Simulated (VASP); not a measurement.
# A vacancy on the Se site in PtSe2 (Sudovikovite)

Aim: the formation energy and local structure of a vacancy on the Se site in PtSe2 (Sudovikovite). The start is a cell from a database of measured crystal structures.

Method: LDA; plane waves and PAW (Pt, Se), in the first sound run; inputs show where later runs differ, in VASP 6.6.1.

The database entry behind the starting cell has ideal inner coordinates that were not refined, so it need not match the best structure at ambient conditions.

## 1. The host crystal

It takes space group P-3m1 (No. 164, trigonal). The conventional cell has a = 3.724 Å, b = 3.724 Å, c = 5.062 Å, α = 90.00°, β = 90.00°, γ = 120.00°. Pt has 6 Se at 2.49 Å nearest. Se has 3 Pt at 2.49 Å nearest. Farther neighbours and most contacts between anions are not listed.

Structure file:

```
Pt Se
1.0
     3.72400    0.00000    0.00000
    -1.86200    3.22508    0.00000
     0.00000    0.00000    5.06200
Pt Se
1 2
Cartesian
  0.0000 0.0000 0.0000
  1.8620 1.0750 3.7965
  0.0000 2.1501 1.2655
```

## 2. The host at zero pressure

The later steps need the crystal at this functional's own lattice; a raised cutoff keeps the stress reliable while the cell changes.

INCAR

```
SYSTEM = PtSe2
PREC = Accurate
ENCUT = 350
EDIFF = 1E-06
NELM = 120
ISMEAR = 0
SIGMA = 0.05
LREAL = .FALSE.
ALGO = Normal
GGA = CA
NBANDS = 17
LASPH = .TRUE.
LORBIT = 11
LWAVE = .FALSE.
LCHARG = .FALSE.
KPAR = 4
IBRION = 2
NSW = 40
ISIF = 3
EDIFFG = -0.02
POTIM = 0.4
```

POSCAR

```
PtSe2
1.0
    3.7240000000      0.0000000000      0.0000000000
   -1.8620000000      3.2250786037      0.0000000000
    0.0000000000      0.0000000000      5.0620000000
Pt Se
1 2
Direct
    0.0000000000      0.0000000000      0.0000000000
    0.6666666667      0.3333333333      0.7500000000
    0.3333333333      0.6666666667      0.2500000000
```

KPOINTS

```
Automatic mesh
0
Gamma
6 6 4
0 0 0
```

Potentials, in the order of the species: Pt and Se (LDA family, release 64).

Launch:

```
mpirun -np 4 vasp_std
```

The log of the run:

```text
[banner, memory and clock lines left out]
running    4 mpi-ranks, on    1 nodes
 distrk:  each k-point on    1 cores,    4 groups
 distr:  one band on    1 cores,    1 groups

 POSCAR found type information on POSCAR PtSe
 POSCAR found :  2 types and       3 ions
 LDA part: xc-table for (Slater(with rela. corr.)+CA(PZ))
 , standard interpolation
 POSCAR, INCAR and KPOINTS ok, starting setup
 FFT: planning ... GRIDC
 FFT: planning ... GRID_SOFT
 FFT: planning ... GRID
 WAVECAR not read
 entering main loop
       N       E                     dE             d eps       ncg     rms          rms(c)
DAV:   1     0.818764227790E+02    0.81876E+02   -0.80685E+03   856   0.816E+02
DAV:   2    -0.145399528677E+02   -0.96416E+02   -0.94251E+02  1042   0.187E+02
DAV:   3    -0.178884998405E+02   -0.33485E+01   -0.33332E+01   964   0.358E+01
DAV:   4    -0.179107393115E+02   -0.22239E-01   -0.22234E-01  1065   0.322E+00
DAV:   5    -0.179109916857E+02   -0.25237E-03   -0.25237E-03   988   0.316E-01    0.132E+01
DAV:   6    -0.173047521934E+02    0.60624E+00   -0.45387E+00   843   0.192E+01    0.796E+00
DAV:   7    -0.170913151163E+02    0.21344E+00   -0.88339E-01   844   0.925E+00    0.395E+00
DAV:   8    -0.170604521028E+02    0.30863E-01   -0.58305E-02   873   0.177E+00    0.833E-01
DAV:   9    -0.170581474548E+02    0.23046E-02   -0.55682E-03   959   0.685E-01    0.237E-01
DAV:  10    -0.170581542434E+02   -0.67886E-05   -0.79262E-04   963   0.200E-01    0.452E-02
DAV:  11    -0.170581332880E+02    0.20955E-04   -0.10286E-04   939   0.958E-02    0.199E-02
DAV:  12    -0.170581320045E+02    0.12835E-05   -0.84264E-06   899   0.225E-02    0.507E-03
DAV:  13    -0.170581319710E+02    0.33542E-07   -0.61746E-07   470   0.497E-03
   1 F= -.17058132E+02 E0= -.17056698E+02  d E =-.170581E+02
 curvature:   0.00 expect dE= 0.000E+00 dE for cont linesearch  0.000E+00
 trial: gam= 0.00000 g(F)=  0.449E-02 g(S)=  0.211E-02 ort = 0.000E+00 (trialstep = 0.100E+01)
 search vector abs. value=  0.660E-02
 bond charge predicted
       N       E                     dE             d eps       ncg     rms          rms(c)
DAV:   1    -0.170681608636E+02   -0.10029E-01   -0.34269E-01   817   0.367E+00    0.417E-01
DAV:   2    -0.170656517144E+02    0.25091E-02   -0.23950E-02   909   0.134E+00    0.221E-01
DAV:   3    -0.170648585087E+02    0.79321E-03   -0.17755E-03  1001   0.404E-01    0.822E-02
DAV:   4    -0.170646456994E+02    0.21281E-03   -0.10479E-03   862   0.192E-01    0.392E-02
DAV:   5    -0.170646466571E+02   -0.95773E-06   -0.40082E-05   897   0.392E-02    0.191E-02
DAV:   6    -0.170646466617E+02   -0.46457E-08   -0.42002E-06  1036   0.144E-02
   2 F= -.17064647E+02 E0= -.17063278E+02  d E =-.651469E-02
[... from here on, the cycles between the ionic steps are left out ...]
   3 F= -.17081155E+02 E0= -.17080346E+02  d E =-.230228E-01
   4 F= -.17084507E+02 E0= -.17083655E+02  d E =-.263749E-01
   5 F= -.17088755E+02 E0= -.17087913E+02  d E =-.306227E-01
   6 F= -.17091646E+02 E0= -.17090798E+02  d E =-.289150E-02
   7 F= -.17095823E+02 E0= -.17094972E+02  d E =-.706811E-02
   8 F= -.17095848E+02 E0= -.17094998E+02  d E =-.709341E-02
   9 F= -.17096054E+02 E0= -.17095205E+02  d E =-.205479E-03
  10 F= -.17096487E+02 E0= -.17095641E+02  d E =-.639247E-03
  11 F= -.17096539E+02 E0= -.17095698E+02  d E =-.690579E-03
  12 F= -.17096650E+02 E0= -.17095807E+02  d E =-.802288E-03
 curvature:  -1.23 expect dE=-0.168E-03 dE for cont linesearch -0.526E-09
 trial: gam= 0.09246 g(F)=  0.314E-05 g(S)=  0.134E-03 ort = 0.866E-06 (trialstep = 0.465E+00)
 search vector abs. value=  0.152E-03
 bond charge predicted
       N       E                     dE             d eps       ncg     rms          rms(c)
DAV:   1    -0.170967640180E+02   -0.11363E-03   -0.22903E-03   836   0.350E-01    0.536E-02
DAV:   2    -0.170967105833E+02    0.53435E-04   -0.19355E-04   848   0.128E-01    0.277E-02
DAV:   3    -0.170966995452E+02    0.11038E-04   -0.22098E-05   900   0.415E-02    0.132E-02
DAV:   4    -0.170966965584E+02    0.29868E-05   -0.11750E-05   876   0.226E-02    0.518E-03
DAV:   5    -0.170966965148E+02    0.43623E-07   -0.37091E-07   415   0.453E-03
  13 F= -.17096697E+02 E0= -.17095854E+02  d E =-.461605E-04
 trial-energy change:   -0.000046  1 .order   -0.000046   -0.000064   -0.000028
 step:   0.8327(harm=  0.8327)  dis= 0.00024  next Energy=   -17.096707 (dE=-0.569E-04)
 reached required accuracy - stopping structural energy minimisation
```

Run time: 17 s. Hardware: 4 MPI ranks of Intel Xeon 6975P-C (Granite Rapids), shared host; peak memory 0.54 GiB; 59 s of CPU time.

Lines that name or quote the potential files are left out of all logs, and their timing lines are given in words.

Parts of OUTCAR (step 2):

```text
ion  position               nearest neighbor table
   1  0.000  0.000  0.000-   2 2.49   3 2.49   2 2.49   3 2.49   2 2.49   3 2.49
   2  0.667  0.333  0.750-   1 2.49   1 2.49   1 2.49
   3  0.333  0.667  0.250-   1 2.49   1 2.49   1 2.49

  LATTYP: Found a hexagonal cell.
 ALAT       =     3.7240000000
 C/A-ratio  =     1.3592910849

 Subroutine GETGRP returns: Found 12 space group operations
 (whereof 12 operations were pure point group operations)

The static configuration has the point symmetry D_3d.

 Found     24 irreducible k-points:

   k-points           NKPTS =     24   k-points in BZ     NKDIM =     24   number of bands    NBANDS=     17

   dimension x,y,z NGX =    24 NGY =   24 NGZ =   32
   dimension x,y,z NGXF=    48 NGYF=   48 NGZF=   64

   ENCUT  =  350.0 eV  25.72 Ry    5.07 a.u.   5.68  5.68  7.72*2*pi/ulx,y,z

   NELECT =      22.0000    total number of electrons

 k-points in reciprocal lattice and weights: Automatic mesh
   0.00000000  0.00000000  0.00000000       0.007
   0.16666667  0.00000000  0.00000000       0.042
   0.33333333 -0.00000000  0.00000000       0.042
   0.50000000 -0.00000000  0.00000000       0.021
   0.16666667  0.16666667  0.00000000       0.042
   0.33333333  0.16666667  0.00000000       0.083
   0.33333333  0.33333333  0.00000000       0.014
   0.00000000  0.00000000  0.25000000       0.014
   0.16666667  0.00000000  0.25000000       0.042
[...]
0.33333333  0.16666667  0.50000000       0.083
   0.33333333  0.33333333  0.50000000       0.014

 average (electrostatic) potential at core
       1 -68.0596       2 -58.3416       3 -58.3416

 E-fermi :   7.0072

 k-point     1 :       0.0000    0.0000    0.0000
  band No.  band energies     occupation
    ...
      6       3.1187      2.00000
      7       3.1187      2.00000
      8       4.5222      2.00000
      9       6.0116      2.00000
     10       6.0116      2.00000
     11       7.8363      0.00000
     12       8.1615      0.00000
     13       8.1615      0.00000
     14      10.2333      0.00000
     15      11.2056      0.00000
    ...

 k-point     2 :       0.1667    0.0000    0.0000
  band No.  band energies     occupation
    ...
      7       2.9313      2.00000
      8       3.8963      2.00000
      9       5.2106      2.00000
     10       5.5523      2.00000
     11       6.4181      2.00000
     12       8.5292      0.00000
     13       8.6997      0.00000
     14      11.6900      0.00000
     15      12.5440      0.00000
     16      13.8669      0.00000
    ...

 k-point     3 :       0.3333   -0.0000    0.0000
  band No.  band energies     occupation
    ...
      7       2.8149      2.00000
      8       3.3697      2.00000
      9       4.4863      2.00000
     10       4.5194      2.00000
     11       4.9774      2.00000
     12       8.1469      0.00000
     13       9.2622      0.00000
     14      11.8945      0.00000
     15      13.5405      0.00000
     16      14.4883      0.00000
    ...

  Total        0.0196253      0.0196253     -0.0567467     -0.0000000      0.0000000      0.0000000
  in kB        0.5419355      0.5419355     -1.5670091     -0.0000000      0.0000000      0.0000000
  external PRESSURE =      -0.1610460 kB  Pullay stress =       0.0000000 kB

  energy-cutoff  :      350.00
  volume of cell :       58.02
      direct lattice vectors                 reciprocal lattice vectors
     3.735785388  0.000000000  0.000000000     0.267681330  0.154545888 -0.000000000
    -1.867892694  3.235285049 -0.000000000    -0.000000000  0.309091775 -0.000000000
    -0.000000000  0.000000000  4.800489617    -0.000000000  0.000000000  0.208312085

 POSITION                                       TOTAL-FORCE (eV/Angst)
 -----------------------------------------------------------------------------------
     -1.86789      3.23529     -0.00000         0.000000      0.000000     -0.000000
      1.86789      1.07843      3.53143         0.000000     -0.000000     -0.001675
     -0.00000      2.15686      1.26906        -0.000000      0.000000      0.001675
 -----------------------------------------------------------------------------------
    total drift:                                0.000000      0.000000     -0.000000

  FREE ENERGIE OF THE ION-ELECTRON SYSTEM (eV)
  ---------------------------------------------------
  free  energy   TOTEN  =       -17.0966965148 eV

  energy  without entropy=      -17.0950122359  energy(sigma->0) =      -17.09585438

 reached required accuracy - stopping structural energy minimisation

 total charge
# of ion       s       p       d       tot
------------------------------------------
    1        0.688   0.699   8.067   9.454
    2        1.493   2.223   0.075   3.791
    3        1.493   2.223   0.075   3.791
--------------------------------------------------
tot          3.674   5.145   8.217  17.036

[... 3 further parts left out ...]
```

CONTCAR:

```
PtSe2
   1.00000000000000
     3.7357853883069230    0.0000000000000000    0.0000000000000000
    -1.8678926941534615    3.2352850493673229   -0.0000000000000001
    -0.0000000000000000    0.0000000000000000    4.8004896170248763
  Pt              Se
     1     2
Direct
     0.0000000000000000    1.0000000000000000    0.0000000000000000
     0.6666666667000030    0.3333333332999970    0.7356397917045924
     0.3333333332999970    0.6666666667000030    0.2643602082954077
```

The k-mesh is coarse for a metal. The run keeps the 12 symmetry operations of its start, so it cannot find a distortion of lower symmetry.

The steps of the relaxation:

```
step  energy less that of the first step (eV)  largest force (eV/Å)  pressure (GPa)  volume (Å³)
   1                                   0.0000                0.2412           -0.24        60.80
   2                                  -0.0065                0.2072           -0.58        60.58
   3                                  -0.0230                0.0476           -1.41        59.92
   4                                  -0.0264                0.3609           -2.60        58.58
   5                                  -0.0306                0.1517           -2.08        59.23
   6                                  -0.0335                0.1372           -1.67        58.91
   7                                  -0.0377                0.0957           -0.28        57.96
   8                                  -0.0377                0.0932           -0.15        57.89
   9                                  -0.0379                0.0794           -0.09        57.90
  10                                  -0.0384                0.0384           -0.03        57.94
  11                                  -0.0384                0.0436            0.19        58.02
  12                                  -0.0385                0.0064            0.09        57.98
  13                                  -0.0386                0.0017           -0.02        58.02
```

```
conventional cell, symmetrised  before  after  change
                         a (Å)   3.724  3.736  +0.3 %
                         b (Å)   3.724  3.736  +0.3 %
                         c (Å)   5.062  4.800  -5.2 %
              volume (Å³/atom)   20.27  19.34  -4.6 %
```

The atoms that moved most (Å, as changes of fractional coordinates times the final cell):

```
atom     dx     dy      dz  length
 Se2  0.000  0.000  -0.069   0.069
 Se3  0.000  0.000   0.069   0.069
```

The relaxed structure:

```cif
data_structure
_symmetry_space_group_name_H-M 'P 1'
_symmetry_Int_Tables_number 1
_cell_length_a 3.7358
_cell_length_b 3.7358
_cell_length_c 4.8005
_cell_angle_alpha 90.000
_cell_angle_beta 90.000
_cell_angle_gamma 120.000
_cell_volume 58.02
loop_
_atom_site_label
_atom_site_type_symbol
_atom_site_fract_x
_atom_site_fract_y
_atom_site_fract_z
_atom_site_occupancy
Pt1 Pt 0.00000 0.00000 0.00000 1
Se2 Se 0.66667 0.33333 0.73564 1
Se3 Se 0.33333 0.66667 0.26436 1
```

This step gave:

```
electronic cycles                               : 82
electrons                                       : 22
free energy (TOTEN)                             : -17.10 eV
energy at zero smearing                         : -17.10 eV
Fermi energy                                    : 7.007 eV
labelled metallic, from the levels on this mesh : yes
```

The run ended after 13 ionic steps, 0.039 eV below its first step, once forces and stress met EDIFFG = -0.02.

An edge changed by 5 % against the database cell. In a metal the coarse mesh may share the blame.

(Part 1 of 5 ends here.)

[Lines on the potential files, build, host, timing and source positions are cut from VASP's logs without a mark.]

[Logs are printed without paths, hosts, clocks, repeated set-up lines and the standing remarks that a program may print on its own settings, such as how far it seeks lower states.]

[Hosts, paths, dates, database ids (printed as entryN), source tags and the programs' standing remarks are cut or masked in the printed files.]

[In band tables of VASP the shares of atoms and orbitals are scaled to a sum of 1 inside the atoms' spheres.]

[Runs that stopped without an error message from VASP are left out.]
